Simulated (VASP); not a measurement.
Here is a VASP 6.6.1 calculation.

Contents of INCAR:

```
SYSTEM = ScOF
  PREC = Accurate
  ENCUT = 520
  EDIFF = 1E-7
  ISMEAR = 0
  SIGMA = 0.01
  LREAL = .False.
  LASPH = .True.
  NELM = 80
  ALGO = Fast
  ISIF = 2
  LWAVE = .False.
  LCHARG = .False.
  NBANDS = 33
```

Contents of KPOINTS:

```
regular mesh
0
Gamma
  4 4 3
  0 0 0
```

Contents of POSCAR:

```
ScOF
1.0
    3.6275200000      0.0000000000      0.0000000000
    0.0000000000      3.6275200000      0.0000000000
    0.0000000000      0.0000000000      5.1721960000
Sc O F
2 2 2
Direct
    0.5000000000      0.0000000000      0.7058540000
    0.0000000000      0.5000000000      0.2941460000
    0.0000000000      0.0000000000      0.5000000000
    0.5000000000      0.5000000000      0.5000000000
    0.5000000000      0.5000000000      0.0000000000
    0.0000000000      0.0400000000      0.0000000000
```

Potentials or basis: VASP PAW LDA potentials, release 64 (Sc_sv, O, F).

Launch:

```console
$ cat potpaw_LDA.64/Sc_sv/POTCAR potpaw_LDA.64/O/POTCAR potpaw_LDA.64/F/POTCAR > POTCAR
$ mpirun -np 1 vasp_std > vasp.out
```

**Question.** What does it give for the band gap on the k mesh?

**Answer.** 4.25 eV, indirect (least direct gap 4.46 eV).

**Question.** Predict the pressure.

**Answer.** -10.8 GPa.

Forces on the atoms (eV/Å):
```
Sc   0.000  0.112 -0.139
Sc   0.000 -0.156  0.177
O    0.000  0.001  0.013
O    0.000  0.014  0.006
F    0.000  0.537  0.003
F    0.000 -0.507 -0.060
```

Caveat: the k mesh is coarse (spacing up to 0.43 Å⁻¹), so the values aren't converged; an odd mesh through Γ misses points on the zone boundary, where band edges often lie. A hybrid or GW would open this gap; LDA tends to underestimate it.

Timing: the LDA single point behind this (6 atoms in its input) took 60 s of wall time on one MPI rank of Intel Xeon Platinum 8488C (Sapphire Rapids). The host was shared, so the time is rough.
